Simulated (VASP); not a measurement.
# HgBr (Kuzminite): input slips in a phonon run and what they do, part 3 of 3

Aim: see how common mistakes in a phonon run show up, on HgBr (Kuzminite). The starting structure is a measured crystal structure from the Crystallography Open Database.

VASP 6.6.1.

Results so far: reference A1g (2) 208.8 cm⁻¹; finite displacements, else as the reference A1g (2) 208.9 cm⁻¹; a loose electronic threshold A1g (2) 208.6 cm⁻¹; a displacement typed far too large A1g (2) 208.9 cm⁻¹.

The database entry behind the starting cell is an old determination (1926), so it need not match the best structure at ambient conditions.

### Step 6. Modes with perturbation theory asked for with a meta-GGA

Level of this step: the functional as typed; plane waves and PAW (Hg, Br) (VASP).

A slip made on purpose: perturbation theory asked for with a meta-GGA. Against step 2 the input has METAGGA = R2SCAN, LASPH = .TRUE. and no GGA (also changed: NELM).

INCAR

```
SYSTEM = HgBr
PREC = Accurate
ENCUT = 450
EDIFF = 1E-08
NELM = 60
ISMEAR = 0
SIGMA = 0.03
LREAL = .FALSE.
ALGO = Normal
NBANDS = 25
LORBIT = 11
LWAVE = .FALSE.
LCHARG = .FALSE.
KPAR = 4
IBRION = 8
LEPSILON = .TRUE.
ISIF = 2
METAGGA = R2SCAN
LASPH = .TRUE.
```

POSCAR

```
HgBr
1.0
   -2.2276986862      2.2276986862      5.5750598188
    2.2276986862     -2.2276986862      5.5750598188
    2.2276986862      2.2276986862     -5.5750598188
Hg Br
2 2
Direct
    0.8844124121      0.8844124121      0.0000000000
    0.1155875879      0.1155875879      0.0000000000
    0.6530222009      0.6530222009      0.0000000000
    0.3469777991      0.3469777991      0.0000000000
```

KPOINTS

```
Automatic mesh
0
Gamma
6 6 6
0 0 0
```

The projector-augmented-wave data sets are Hg and Br (LDA family, release 64).

The run is started by

```bash
mpirun -np 4 vasp_std
```

The program printed:

```text
[banner, memory and clock lines left out]
running    4 mpi-ranks, on    1 nodes
[...]
|                                                                             |
|               ----> ADVICE to this user running VASP <----                  |
|                                                                             |
|     You enforced a specific xc type in the INCAR file but a different       |
|     [... a line on the potential file left out ...]
|     I HOPE YOU KNOW WHAT YOU ARE DOING!                                     |
|                                                                             |

 LDA part: xc-table for (None), standard interpolation
 POSCAR, INCAR and KPOINTS ok, starting setup
[...]
entering main loop
       N       E                     dE             d eps       ncg     rms          rms(c)
DAV:   1    -0.290575049023E+04   -0.29058E+04   -0.16921E+04  1500   0.125E+03
DAV:   2    -0.316008050171E+04   -0.25433E+03   -0.24729E+03  1719   0.313E+02
[...]
1 F= -.31636045E+04 E0= -.31636045E+04  d E =-.542598E-24
|                                                                             |
|     EEEEEEE  RRRRRR   RRRRRR   OOOOOOO  RRRRRR      ###     ###     ###     |
|     E        R     R  R     R  O     O  R     R     ###     ###     ###     |
|     E        R     R  R     R  O     O  R     R     ###     ###     ###     |
|     EEEEE    RRRRRR   RRRRRR   O     O  RRRRRR       #       #       #      |
|     E        R   R    R   R    O     O  R   R                               |
|     E        R    R   R    R   O     O  R    R      ###     ###     ###     |
|     EEEEEEE  R     R  R     R  OOOOOOO  R     R     ###     ###     ###     |
|                                                                             |
|     You have switched on METAGGA and linear-response routines. This         |
|     combination is currently not supported. If you have selected            |
|     LEPSILON=.TRUE., you can try using LCALCEPS=.TRUE. instead. In all      |
|     other cases, VASP will stop. SOOO sorry...                              |
|                                                                             |
|       ---->  I REFUSE TO CONTINUE WITH THIS SICK JOB ... BYE!!! <----       |
|                                                                             |

1
1
1
1
```

The job ended after 1.8 min (4 MPI ranks of Intel Xeon Platinum 8488C (Sapphire Rapids), shared host).

VASP stopped with this message: “You have switched on METAGGA and linear-response routines. This combination is currently not supported. If you have selected LEPSILON=.TRUE., you can try using LCALCEPS=.TRUE. instead”.

### Step 7. Modes with a cutoff far too low

A slip made on purpose: a cutoff far too low. Against step 2 the input has ENCUT = 130 (also changed: NELM).

INCAR

```
SYSTEM = HgBr
PREC = Accurate
ENCUT = 130
EDIFF = 1E-08
NELM = 60
ISMEAR = 0
SIGMA = 0.03
LREAL = .FALSE.
ALGO = Normal
GGA = CA
NBANDS = 25
LORBIT = 11
LWAVE = .FALSE.
LCHARG = .FALSE.
KPAR = 4
IBRION = 8
LEPSILON = .TRUE.
ISIF = 2
```

POSCAR is that of step 6.

KPOINTS is that of step 6.

The run is started by

```bash
mpirun -np 4 vasp_std
```

The program printed:

```text
[... set-up lines as in an earlier step ...]
 entering main loop
       N       E                     dE             d eps       ncg     rms          rms(c)
DAV:   1     0.860579067718E+02    0.86058E+02   -0.85185E+03  1833   0.443E+02
DAV:   2     0.693700474561E+00   -0.85364E+02   -0.83597E+02  1811   0.129E+02
DAV:   3    -0.164211746307E+01   -0.23358E+01   -0.23268E+01  1693   0.222E+01
DAV:   4    -0.165376329460E+01   -0.11646E-01   -0.11641E-01  1746   0.164E+00
[...]
DAV:  13     0.590252583634E+01   -0.17972E-06   -0.47567E-07  1593   0.370E-03    0.186E-03
DAV:  14     0.590252581307E+01   -0.23269E-07   -0.56427E-08  1648   0.142E-03    0.749E-04
DAV:  15     0.590252582260E+01    0.95297E-08   -0.22484E-09   859   0.253E-04
   1 F= 0.59025258E+01 E0= 0.59025258E+01  d E =-.163335E-18
 Linear response reoptimize wavefunctions to high precision
DAV:   1     0.590252582428E+01    0.16835E-08   -0.42126E-10   828   0.103E-04
DAV:   2     0.590252582419E+01   -0.90949E-10   -0.25082E-11   777   0.244E-05
 Linear response G [H, r] |phi>, progress :
  Direction:   1
[...]
RMM:  11    -0.137003385506E+00    0.71723E-08   -0.27097E-09  5276   0.639E-05    0.931E-07
 first order change of Fermi-energy  -0.17448E-04
 force on displaced ion       3 direction 1 :  -1.293  -0.000   0.000
 Born effective charge ion    3 direction 1 :  -1.439   0.000  -0.000
 Linear response progress:
  Degree of freedom:   4/  4
       N       E                     dE             d eps       ncg     rms          rms(c)
RMM:   1    -0.140893981496E+00   -0.14089E+00    0.13611E-01  3272   0.131E+00
RMM:   2    -0.142474280776E+00   -0.15803E-02   -0.19101E-03  2323   0.163E-01    0.150E-01
RMM:   3    -0.142445557294E+00    0.28723E-04   -0.13605E-04  2416   0.458E-02    0.720E-02
RMM:   4    -0.142562879766E+00   -0.11732E-03   -0.24709E-05  2448   0.219E-02    0.243E-02
[...]
RMM:   8    -0.142652150894E+00    0.17356E-06   -0.20964E-08  2524   0.156E-04    0.102E-04
RMM:   9    -0.142652090608E+00    0.60286E-07   -0.20496E-08  2532   0.113E-04    0.215E-05
RMM:  10    -0.142652089532E+00    0.10757E-08   -0.21882E-08  2429   0.818E-05    0.903E-06
 first order change of Fermi-energy   0.80668E-01
 force on displaced ion       3 direction 3 :   0.000   0.000  -6.468
 Born effective charge ion    3 direction 3 :   0.000   0.000  -2.697
 Born effective charges drift removed
 Linear response finished
```

The job ended after 38 s (4 MPI ranks; peak memory 0.77 GiB; 2.3 min of CPU time).

OUTCAR, selected parts (step 7):

```text
  Total     -148.7561913   -148.7561913   -148.0675999      0.0000000      0.0000000      0.0000000
  in kB    -2153.5909236  -2153.5909236  -2143.6219670      0.0000000      0.0000000      0.0000000
  external PRESSURE =   -2150.2679381 kB  Pullay stress =       0.0000000 kB

 POSITION                                       TOTAL-FORCE (eV/Angst)
 -----------------------------------------------------------------------------------
      0.00000      0.00000      9.86130        -0.000000     -0.000000      0.407224
      0.00000      0.00000      1.28882         0.000000      0.000000     -0.407224
      0.00000      0.00000      7.28128         0.000000      0.000000     -0.054338
      0.00000      0.00000      3.86884         0.000000      0.000000      0.054338
 -----------------------------------------------------------------------------------
    total drift:                                0.000000     -0.000000     -0.000000

 MACROSCOPIC STATIC DIELECTRIC TENSOR (including local field effects in DFT)
 ------------------------------------------------------
           5.870266     0.000000     0.000000
           0.000000     5.870266    -0.000000
           0.000000     0.000000    11.922044
 ------------------------------------------------------

 MACROSCOPIC STATIC DIELECTRIC TENSOR IONIC CONTRIBUTION
 ------------------------------------------------------
         589.863568     0.000000    -0.000000
           0.000000   589.863568    -0.000000
          -0.000000    -0.000000     7.311308
 ------------------------------------------------------

[... 1 part as in an earlier step ...]

[... 1 further part left out ...]
```

With a cutoff far too low the modes are at the top A1g (2) 183.0, A2u 158.7 cm⁻¹, at the bottom Eg (1) 14.2, Eu -11.8 cm⁻¹, with 2 more of the listed ones between; Eu, real with the reference, turns imaginary. Imaginary, given as negative numbers: Eu.

### Step 8. All runs side by side

```
                                          run            ended  A1g (2)    A2u  A1g (1)  Eg (2)     Eu  Eg (1)  imaginary modes, each partner counted                method  core minutes
                                    reference        converged    208.8  152.1    127.2    96.4   53.0    31.7                                      0   perturbation theory          67.5
  finite displacements, else as the reference        converged    208.9  152.1    127.2    96.4   53.0    31.9                                      0  finite displacements          14.3
                 a loose electronic threshold        converged    208.6  153.2    126.5    96.2   53.5    31.2                                      0  finite displacements          6.87
           a displacement typed far too large        converged    208.9  152.1    127.2    96.4   53.0    31.9                                      0  finite displacements          15.7
perturbation theory asked for with a meta-GGA  stopped by VASP        -      -        -       -      -       -                                      -   perturbation theory          7.13
                         a cutoff far too low        converged    183.0  158.7     72.8    95.3  -11.8    14.2                                      2   perturbation theory          2.53
```

Modes are in cm⁻¹, degenerate ones as one, matched between runs by symmetry and order. A number in brackets counts the listed modes of one symmetry from the lowest. The symmetry labels come from an automatic analysis and can be wrong where levels nearly coincide. Core minutes are wall time times ranks of the run shown, on a shared host.

### Step 9. What came out

```yaml
a1g_2_reference: 208.8 cm⁻¹
eg_1_reference: 31.7 cm⁻¹
a1g_2_finite_displacements_else_as_the_reference: 208.9 cm⁻¹
eg_1_finite_displacements_else_as_the_reference: 31.9 cm⁻¹
a1g_2_a_loose_electronic_threshold: 208.6 cm⁻¹
eg_1_a_loose_electronic_threshold: 31.2 cm⁻¹
a1g_2_a_displacement_typed_far_too_large: 208.9 cm⁻¹
eg_1_a_displacement_typed_far_too_large: 31.9 cm⁻¹
a1g_2_a_cutoff_far_too_low: 183.0 cm⁻¹
eg_1_a_cutoff_far_too_low: 14.2 cm⁻¹
run_with_perturbation_theory_asked_for_with_a_meta_gga: stopped by VASP
```

In words: VASP stopped by itself in the run with perturbation theory asked for with a meta-GGA. Finished, but with signs in the output that stand out against the reference: a loose electronic threshold, with modes off by up to +1.1 cm⁻¹, in A2u (signs: a pressure of 0.2 GPa on the undisplaced cell); a cutoff far too low, with Eu turned imaginary (signs: a pressure of -215.0 GPa on the undisplaced cell, forces of up to 0.41 eV/Å on the undisplaced atoms and a translation at 2 cm⁻¹ instead of zero). The displacement typed far too large never took effect: VASP put its default in its place. Runs with finite displacements are held against the sound run of that kind. The dielectric constants and Born charges in the logs aren't compared here; at a small gap they can be far off, and in a run without a gap they mean nothing. The frequencies are harmonic, and the splitting of polar modes by their long-range field is left out. Further runs on this material are not shown.

[Lines on the potential files, build, host, timing and source positions are cut from VASP's logs without a mark.]

[Logs are printed without paths, hosts, clocks, repeated set-up lines and the standing remarks that a program may print on its own settings, such as how far it seeks lower states.]

[Hosts, paths, dates, database ids (printed as entryN), source tags and the programs' standing remarks are cut or masked in the printed files.]
